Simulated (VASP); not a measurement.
TlSn: equation of state with PBE

The system is TlSn.

```xyz
2
Lattice="3.6147 0.0000 0.0000 0.0000 3.6147 0.0000 0.0000 0.0000 4.3750" Properties=species:S:1:pos:R:3 pbc="T T T"
Tl    0.0000    0.0000    0.0000
Sn    1.8074    1.8074    2.1875
```

```
Program             : VASP 6.6.1
Task                : equation of state
Functional          : PBE
Potentials or basis : VASP PAW PBE potentials, release 64 (Tl_d, Sn_d)
Cutoff              : 520 eV
k mesh              : 7 × 7 × 6
Occupations         : fermi-dirac, width 0.05 eV
Spin                : no spin polarisation
```

```yaml
Equilibrium_volume: 29.53 Å³/atom
Bulk_modulus_at_fixed_shape_and_positions: 34 GPa
Pressure_derivative_of_the_bulk_modulus: 5.8
```

Energy against volume, from the lowest point:
```
volume (Å³/atom)  energy (meV/atom)
          26.868              31.70
          27.439              18.61
          28.011               9.33
          28.582               3.42
          29.154               0.42
          29.726               0.00
          30.297               1.88
```

All runs of the series together: 2.1 min on 1 thread of AMD EPYC 9R45 (Zen 5), with other jobs on the host.

Caveat: the cell was scaled at fixed shape and fractional positions, which overstates the stiffness of a crystal with free parameters, most of all of layers and chains. Spin-orbit coupling is left out, which matters for the levels of Tl.
